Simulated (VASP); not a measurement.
## Adsorption of COS on the (0 0 1) face of PtSe2

Aim: how strongly COS binds to the (0 0 1) face of PtSe2, and how it shifts the vacuum level. The molecule starts over a hollow site, flat. The start is a cell from a database of measured crystal structures.

Main program and level: VASP 6.6.1; PBE; plane waves and PAW (Se, Pt), in the first sound run; inputs show where later runs differ.

The database entry behind the starting cell has ideal inner coordinates that were not refined, so it need not match the best structure at ambient conditions.

## (1) The structure

The cell holds 12 atoms: 8 Se and 4 Pt. Cell: a = 7.448 Å, b = 7.448 Å, c = 20.531 Å, α = 90.0°, β = 90.0°, γ = 120.0°. It derives from PtSe2. the (0 0 1) slab of PtSe2, cut from the database cell. Vacuum lies along c.

## (2) Surface relaxation

The free atoms relax, while those held by selective dynamics keep their cut positions.

INCAR

```
SYSTEM = PtSe2
PREC = Normal
ENCUT = 400
EDIFF = 1E-05
NELM = 120
ISMEAR = 0
SIGMA = 0.05
LREAL = Auto
ALGO = Fast
GGA = PE
NBANDS = 56
LASPH = .TRUE.
LORBIT = 11
LWAVE = .FALSE.
LCHARG = .FALSE.
NCORE = 4
IBRION = 2
NSW = 40
ISIF = 2
EDIFFG = -0.03
POTIM = 0.4
MAXMIX = 40
IDIPOL = 3
LDIPOL = .TRUE.
DIPOL = 0.5 0.5 0.437
```

POSCAR

```
PtSe2
1.0
    7.4480012092      0.0000000000      0.0000000000
   -3.7240006046      6.4501582546      0.0000000000
    0.0000000000      0.0000000000     20.5310000000
Se Pt
8 4
Selective dynamics
Direct
    0.3333333300      0.1666666700      0.3750426200  F F F
    0.3333333300      0.6666666700      0.3750426200  F F F
    0.8333333300      0.1666666700      0.3750426200  F F F
    0.8333333300      0.6666666700      0.3750426200  F F F
    0.1666666700      0.3333333300      0.4983196100  T T T
    0.1666666700      0.8333333300      0.4983196100  T T T
    0.6666666700      0.3333333300      0.4983196100  T T T
    0.6666666700      0.8333333300      0.4983196100  T T T
    0.0000000000      0.0000000000      0.4366811200  T T T
    0.0000000000      0.5000000000      0.4366811200  T T T
    0.5000000000      0.0000000000      0.4366811200  T T T
    0.5000000000      0.5000000000      0.4366811200  T T T
```

KPOINTS

```
Automatic mesh
0
Gamma
3 3 1
0 0 0
```

The projector-augmented-wave data sets are Se and Pt (PBE family, release 64).

Command:

```console
mpirun -np 4 vasp_std
```

Output:

```text
[banner, memory and clock lines left out]
running    4 mpi-ranks, on    1 nodes
 distrk:  each k-point on    4 cores,    1 groups
 distr:  one band on    4 cores,    1 groups

 POSCAR found type information on POSCAR SePt
 POSCAR found :  2 types and      12 ions
 LDA part: xc-table for (Slater+PW92), standard interpolation
 POSCAR, INCAR and KPOINTS ok, starting setup
 FFT: planning ... GRIDC
 FFT: planning ... GRID_SOFT
 FFT: planning ... GRID
 WAVECAR not read
 entering main loop
       N       E                     dE             d eps       ncg     rms          rms(c)
DAV:   1     0.682081508323E+03    0.68208E+03   -0.25987E+04   336   0.957E+02
DAV:   2     0.394277314046E+02   -0.64265E+03   -0.61183E+03   512   0.202E+02
DAV:   3    -0.577691286177E+02   -0.97197E+02   -0.96110E+02   400   0.875E+01
DAV:   4    -0.604217253549E+02   -0.26526E+01   -0.26236E+01   440   0.162E+01
DAV:   5    -0.604642547253E+02   -0.42529E-01   -0.42488E-01   384   0.206E+00    0.259E+01
RMM:   6    -0.577154384238E+02    0.27488E+01   -0.18680E+01   336   0.144E+01    0.137E+01
RMM:   7    -0.571521168685E+02    0.56332E+00   -0.25613E+00   336   0.626E+00    0.639E+00
RMM:   8    -0.570296293020E+02    0.12249E+00   -0.22527E-01   339   0.200E+00    0.983E-01
RMM:   9    -0.570260591234E+02    0.35702E-02   -0.11065E-01   337   0.113E+00    0.343E-01
RMM:  10    -0.570269650105E+02   -0.90589E-03   -0.14654E-02   360   0.387E-01    0.306E-01
RMM:  11    -0.570276924373E+02   -0.72743E-03   -0.38624E-03   384   0.170E-01    0.343E-01
RMM:  12    -0.570308322864E+02   -0.31398E-02   -0.21475E-02   377   0.433E-01    0.581E-01
RMM:  13    -0.570282145267E+02    0.26178E-02   -0.21638E-03   336   0.158E-01    0.468E-01
RMM:  14    -0.570277521666E+02    0.46236E-03   -0.54804E-04   336   0.685E-02    0.364E-01
RMM:  15    -0.570277006618E+02    0.51505E-04   -0.11428E-04   309   0.299E-02    0.351E-01
RMM:  16    -0.570274302868E+02    0.27038E-03   -0.39780E-04   339   0.575E-02    0.192E-01
RMM:  17    -0.570273403351E+02    0.89952E-04   -0.23106E-04   336   0.382E-02    0.100E-01
RMM:  18    -0.570273579683E+02   -0.17633E-04   -0.58465E-05   286   0.201E-02    0.828E-02
RMM:  19    -0.570274252858E+02   -0.67318E-04   -0.10546E-04   324   0.264E-02    0.163E-02
RMM:  20    -0.570274930865E+02   -0.67801E-04   -0.10039E-04   330   0.272E-02    0.435E-02
RMM:  21    -0.570275229117E+02   -0.29825E-04   -0.96067E-06   207   0.993E-03    0.311E-02
RMM:  22    -0.570275305504E+02   -0.76387E-05   -0.10353E-05   206   0.887E-03
   1 F= -.57027531E+02 E0= -.57027531E+02  d E =-.570275E+02
 curvature:   0.00 expect dE= 0.000E+00 dE for cont linesearch  0.000E+00
 trial: gam= 0.00000 g(F)=  0.694E-01 g(S)=  0.000E+00 ort = 0.000E+00 (trialstep = 0.100E+01)
 search vector abs. value=  0.694E-01
 bond charge predicted
       N       E                     dE             d eps       ncg     rms          rms(c)
DAV:   1    -0.570728836893E+02   -0.45361E-01   -0.22370E+00   352   0.467E+00    0.608E-01
RMM:   2    -0.570825472482E+02   -0.96636E-02   -0.10689E-01   338   0.104E+00    0.451E-01
RMM:   3    -0.570822913986E+02    0.25585E-03   -0.25100E-02   338   0.540E-01    0.641E-01
RMM:   4    -0.570823791915E+02   -0.87793E-04   -0.27950E-03   341   0.198E-01    0.215E-01
RMM:   5    -0.570825447500E+02   -0.16556E-03   -0.14890E-03   337   0.135E-01    0.187E-01
RMM:   6    -0.570824896296E+02    0.55120E-04   -0.45454E-04   340   0.701E-02    0.387E-02
RMM:   7    -0.570825024044E+02   -0.12775E-04   -0.16800E-04   349   0.412E-02    0.462E-02
RMM:   8    -0.570824998020E+02    0.26023E-05   -0.23354E-05   225   0.168E-02
   2 F= -.57082500E+02 E0= -.57082500E+02  d E =-.549693E-01
[...]
3 F= -.57107953E+02 E0= -.57107953E+02  d E =-.804226E-01
[...]
4 F= -.57109506E+02 E0= -.57109506E+02  d E =-.819753E-01
[...]
5 F= -.57151706E+02 E0= -.57151706E+02  d E =-.421996E-01
[...]
6 F= -.57171028E+02 E0= -.57171028E+02  d E =-.615220E-01
[...]
7 F= -.57171685E+02 E0= -.57171685E+02  d E =-.621791E-01
[...]
8 F= -.57171512E+02 E0= -.57171512E+02  d E =-.620057E-01
 curvature:  -1.88 expect dE=-0.595E-03 dE for cont linesearch -0.205E-04
 ZBRENT: accuracy reached
 trial: gam= 0.04491 g(F)=  0.316E-03 g(S)=  0.000E+00 ort = 0.885E-03 (trialstep = 0.153E+01)
 search vector abs. value=  0.540E-03
 bond charge predicted
       N       E                     dE             d eps       ncg     rms          rms(c)
DAV:   1    -0.571719264172E+02   -0.41678E-03   -0.40969E-02   368   0.633E-01    0.820E-02
RMM:   2    -0.571720573981E+02   -0.13098E-03   -0.24486E-03   337   0.148E-01    0.703E-02
RMM:   3    -0.571720628931E+02   -0.54951E-05   -0.29910E-04   338   0.621E-02    0.283E-02
RMM:   4    -0.571720733536E+02   -0.10460E-04   -0.61321E-05   295   0.292E-02    0.259E-02
RMM:   5    -0.571720838350E+02   -0.10481E-04   -0.14691E-05   203   0.133E-02    0.208E-02
RMM:   6    -0.571720865564E+02   -0.27214E-05   -0.13515E-05   199   0.118E-02
   9 F= -.57172087E+02 E0= -.57172087E+02  d E =-.574956E-03
 trial-energy change:   -0.000575  1 .order   -0.000312   -0.000545   -0.000080
 step:   1.5903(harm=  1.7957)  dis= 0.00363  next Energy=   -57.172088 (dE=-0.576E-03)
 reached required accuracy - stopping structural energy minimisation
```

The job ended after 65 s (4 MPI ranks of Intel Xeon 6975P-C (Granite Rapids), shared host; peak memory 0.84 GiB; 3.8 min of CPU time).

The logs omit lines about the potential files and the build; timing stands in the text.

From OUTCAR (step 2):

```text
ion  position               nearest neighbor table
   1  0.333  0.167  0.375-   9 2.49  12 2.49  11 2.49
   2  0.333  0.667  0.375-  10 2.49  11 2.49  12 2.49
   3  0.833  0.167  0.375-  11 2.49  10 2.49   9 2.49
   4  0.833  0.667  0.375-  12 2.49   9 2.49  10 2.49
   5  0.167  0.333  0.498-  12 2.49   9 2.49  10 2.49
   6  0.167  0.833  0.498-  11 2.49  10 2.49   9 2.49
   7  0.667  0.333  0.498-  10 2.49  11 2.49  12 2.49
   8  0.667  0.833  0.498-   9 2.49  12 2.49  11 2.49
   9  0.000  0.000  0.437-   8 2.49   5 2.49   6 2.49   1 2.49   4 2.49   3 2.49
  10  0.000  0.500  0.437-   7 2.49   6 2.49   5 2.49   2 2.49   3 2.49   4 2.49
  11  0.500  0.000  0.437-   6 2.49   7 2.49   8 2.49   3 2.49   2 2.49   1 2.49
  12  0.500  0.500  0.437-   5 2.49   8 2.49   7 2.49   4 2.49   1 2.49   2 2.49

  LATTYP: Found a hexagonal cell.
 ALAT       =     7.4480012092
 C/A-ratio  =     2.7565784998

 Subroutine GETGRP returns: Found 12 space group operations
 (whereof  6 operations were pure point group operations)

The static configuration has the point symmetry C_3v.
 The point group associated with its full space group is D_3d.

 Found      3 irreducible k-points:

   k-points           NKPTS =      3   k-points in BZ     NKDIM =      3   number of bands    NBANDS=     56

   dimension x,y,z NGX =    36 NGY =   36 NGZ =  100
   dimension x,y,z NGXF=    72 NGYF=   72 NGZF=  200

   ENCUT  =  400.0 eV  29.40 Ry    5.42 a.u.  12.15 12.15 33.48*2*pi/ulx,y,z

   NELECT =      88.0000    total number of electrons

 k-points in reciprocal lattice and weights: Automatic mesh
   0.00000000  0.00000000  0.00000000       0.111
   0.33333333  0.00000000  0.00000000       0.667
   0.33333333  0.33333333  0.00000000       0.222

 dipolmoment           0.000000      0.000000      0.000046 electrons x Angstroem

 average (electrostatic) potential at core
       1 -61.0193       2 -61.0193       3 -61.0193       4 -61.0193       5 -61.0209
       6 -61.0209       7 -61.0209       8 -61.0209       9 -77.0615      10 -77.0615
      11 -77.0615      12 -77.0615

 E-fermi :  -2.6705

 k-point     1 :       0.0000    0.0000    0.0000
  band No.  band energies     occupation
    ...
     40      -4.3678      2.00000
     41      -4.2127      2.00000
     42      -3.5746      2.00000
     43      -2.9498      2.00000
     44      -2.9498      2.00000
     45      -0.5635      0.00000
     46      -0.5635      0.00000
     47      -0.5635      0.00000
     48      -0.2594      0.00000
     49      -0.2594      0.00000
    ...

 k-point     2 :       0.3333    0.0000    0.0000
  band No.  band energies     occupation
    ...
     40      -3.5829      2.00000
     41      -3.5325      2.00000
     42      -3.1975      2.00000
     43      -3.1341      2.00000
     44      -3.0197      2.00000
     45      -1.3170      0.00000
     46      -1.1760      0.00000
     47      -1.1760      0.00000
     48      -1.1726      0.00000
     49      -0.6833      0.00000
    ...

 k-point     3 :       0.3333    0.3333    0.0000
  band No.  band energies     occupation
    ...
     40      -3.6447      2.00000
     41      -3.6447      2.00000
     42      -3.0145      2.00000
     43      -3.0145      2.00000
     44      -3.0145      2.00000
     45      -1.2069      0.00000
     46      -1.2069      0.00000
     47      -1.2069      0.00000
     48      -1.1734      0.00000
     49      -1.1695      0.00000
    ...

  Total        1.9198317      1.9198317     -0.0758462      0.0000000     -0.0000000      0.0000000
  in kB        3.1185558      3.1185558     -0.1232039      0.0000000     -0.0000000      0.0000000
  external PRESSURE =       2.0379692 kB  Pullay stress =       0.0000000 kB

  energy-cutoff  :      400.00
  volume of cell :      986.33
      direct lattice vectors                 reciprocal lattice vectors
     7.448001209  0.000000000  0.000000000     0.134264210  0.077517478  0.000000000
    -3.724000605  6.450158255  0.000000000     0.000000000  0.155034956  0.000000000
     0.000000000  0.000000000 20.531000000     0.000000000  0.000000000  0.048706834

 POSITION                                       TOTAL-FORCE (eV/Angst)
 -----------------------------------------------------------------------------------
      1.86200      1.07503      7.70000        -0.000000      0.000000     -0.007195
     -0.00000      4.30011      7.70000        -0.000000     -0.000000     -0.007195
      5.58600      1.07503      7.70000         0.000000      0.000000     -0.007195
      3.72400      4.30011      7.70000        -0.000000     -0.000000     -0.007195
      0.00000      2.15005     10.34081        -0.000000     -0.000000      0.005664
     -1.86200      5.37513     10.34081         0.000000      0.000000      0.005664
      3.72400      2.15005     10.34081        -0.000000     -0.000000      0.005664
      1.86200      5.37513     10.34081        -0.000000      0.000000      0.005664
      0.00000      0.00000      9.02139         0.000000     -0.000000      0.001532
     -1.86200      3.22508      9.02139         0.000000     -0.000000      0.001532
      3.72400      0.00000      9.02139         0.000000     -0.000000      0.001532
      1.86200      3.22508      9.02139         0.000000     -0.000000      0.001532
 -----------------------------------------------------------------------------------
    total drift:                                0.000001      0.000001      0.204230

  FREE ENERGIE OF THE ION-ELECTRON SYSTEM (eV)
  ---------------------------------------------------
  free  energy   TOTEN  =       -57.1720865564 eV

  energy  without entropy=      -57.1720865564  energy(sigma->0) =      -57.17208656

 reached required accuracy - stopping structural energy minimisation

 vacuum level on the upper side and lower side of the slab         2.706         2.735

 total charge
# of ion       s       p       d       tot
------------------------------------------
    1        1.477   2.246   0.055   3.778
    2        1.477   2.246   0.055   3.778
    3        1.477   2.246   0.055   3.778
    4        1.477   2.246   0.055   3.778
    5        1.477   2.246   0.056   3.778
    6        1.477   2.246   0.056   3.778
    7        1.477   2.246   0.056   3.778
    8        1.477   2.246   0.056   3.778
    9        0.673   0.689   7.990   9.352
   10        0.673   0.689   7.990   9.352
   11        0.673   0.689   7.990   9.352
   12        0.673   0.689   7.990   9.352
--------------------------------------------------
tot         14.506  20.724  32.402  67.632
```

CONTCAR:

```
PtSe2
   1.00000000000000
     7.4480012092000001    0.0000000000000000    0.0000000000000000
    -3.7240006046000000    6.4501582545999998    0.0000000000000000
     0.0000000000000000    0.0000000000000000   20.5309999999999988
  Se              Pt
     8     4
Selective dynamics
Direct
     0.3333333300000021    0.1666666699999979    0.3750426200000021   F   F   F
     0.3333333300000021    0.6666666699999979    0.3750426200000021   F   F   F
     0.8333333300000021    0.1666666699999979    0.3750426200000021   F   F   F
     0.8333333300000021    0.6666666699999979    0.3750426200000021   F   F   F
     0.1666666699999979    0.3333333300000021    0.5036682994005114   T   T   T
     0.1666666699999979    0.8333333300000021    0.5036682994005114   T   T   T
     0.6666666699999979    0.3333333300000021    0.5036682994005114   T   T   T
     0.6666666699999979    0.8333333300000021    0.5036682994005114   T   T   T
     0.0000000000000000    0.0000000000000000    0.4394031819789869   T   T   T
     0.0000000000000000    0.5000000000000000    0.4394031819789869   T   T   T
     0.5000000000000000    0.0000000000000000    0.4394031819789869   T   T   T
     0.5000000000000000    0.5000000000000000    0.4394031819789869   T   T   T
```

The gap is read on the k-mesh alone, so it is an upper bound where the band edges lie off the mesh. The run keeps the 6 symmetry operations of its start, so it cannot find a distortion of lower symmetry.

Step by step:

```csv
step,energy less that of the first step (eV),largest force (eV/Å)
1,0.0000,0.6706
2,-0.0550,0.3808
3,-0.0804,0.4683
4,-0.0820,0.5335
5,-0.1242,0.2721
6,-0.1435,0.0388
7,-0.1442,0.0430
8,-0.1440,0.0399
9,-0.1446,0.0057
```

The atoms that moved most (Å):

```
atom     dx     dy     dz  length
 Se5  0.000  0.000  0.110   0.110
 Se6  0.000  0.000  0.110   0.110
 Se7  0.000  0.000  0.110   0.110
 Se8  0.000  0.000  0.110   0.110
 Pt9  0.000  0.000  0.056   0.056
Pt10  0.000  0.000  0.056   0.056
Pt11  0.000  0.000  0.056   0.056
Pt12  0.000  0.000  0.056   0.056
```

The relaxed structure:

```xyz
12
Lattice="7.4480 0.0000 0.0000 -3.7240 6.4502 0.0000 0.0000 0.0000 20.5310" Properties=species:S:1:pos:R:3
Se    1.8620    1.0750    7.7000
Se    0.0000    4.3001    7.7000
Se    5.5860    1.0750    7.7000
Se    3.7240    4.3001    7.7000
Se    0.0000    2.1501   10.3408
Se   -1.8620    5.3751   10.3408
Se    3.7240    2.1501   10.3408
Se    1.8620    5.3751   10.3408
Pt    0.0000    0.0000    9.0214
Pt   -1.8620    3.2251    9.0214
Pt    3.7240    0.0000    9.0214
Pt    1.8620    3.2251    9.0214
```

Numbers from this step:

```
electronic cycles              : 90
electrons                      : 88
free energy (TOTEN)            : -57.1721 eV
Fermi energy                   : -2.671 eV
metallic                       : no
dipole moment                  : 0, 0, 4.60e-5 e·Å
gap on the k-mesh              : 1.633 eV
least direct gap on the k-mesh : 1.703 eV
```

The run ended after 9 ionic steps, 0.145 eV below its first step, once the forces on the free atoms met EDIFFG = -0.03.

[end of part 1 of 6]

[Lines on the potential files, build, host, timing and source positions are cut from VASP's logs without a mark.]

[Logs are printed without paths, hosts, clocks, repeated set-up lines and the standing remarks that a program may print on its own settings, such as how far it seeks lower states.]

[Hosts, paths, dates, database ids (printed as entryN), source tags and the programs' standing remarks are cut or masked in the printed files.]

[Runs that stopped without an error message from VASP are left out.]

[In band tables of VASP the shares of atoms and orbitals are scaled to a sum of 1 inside the atoms' spheres.]
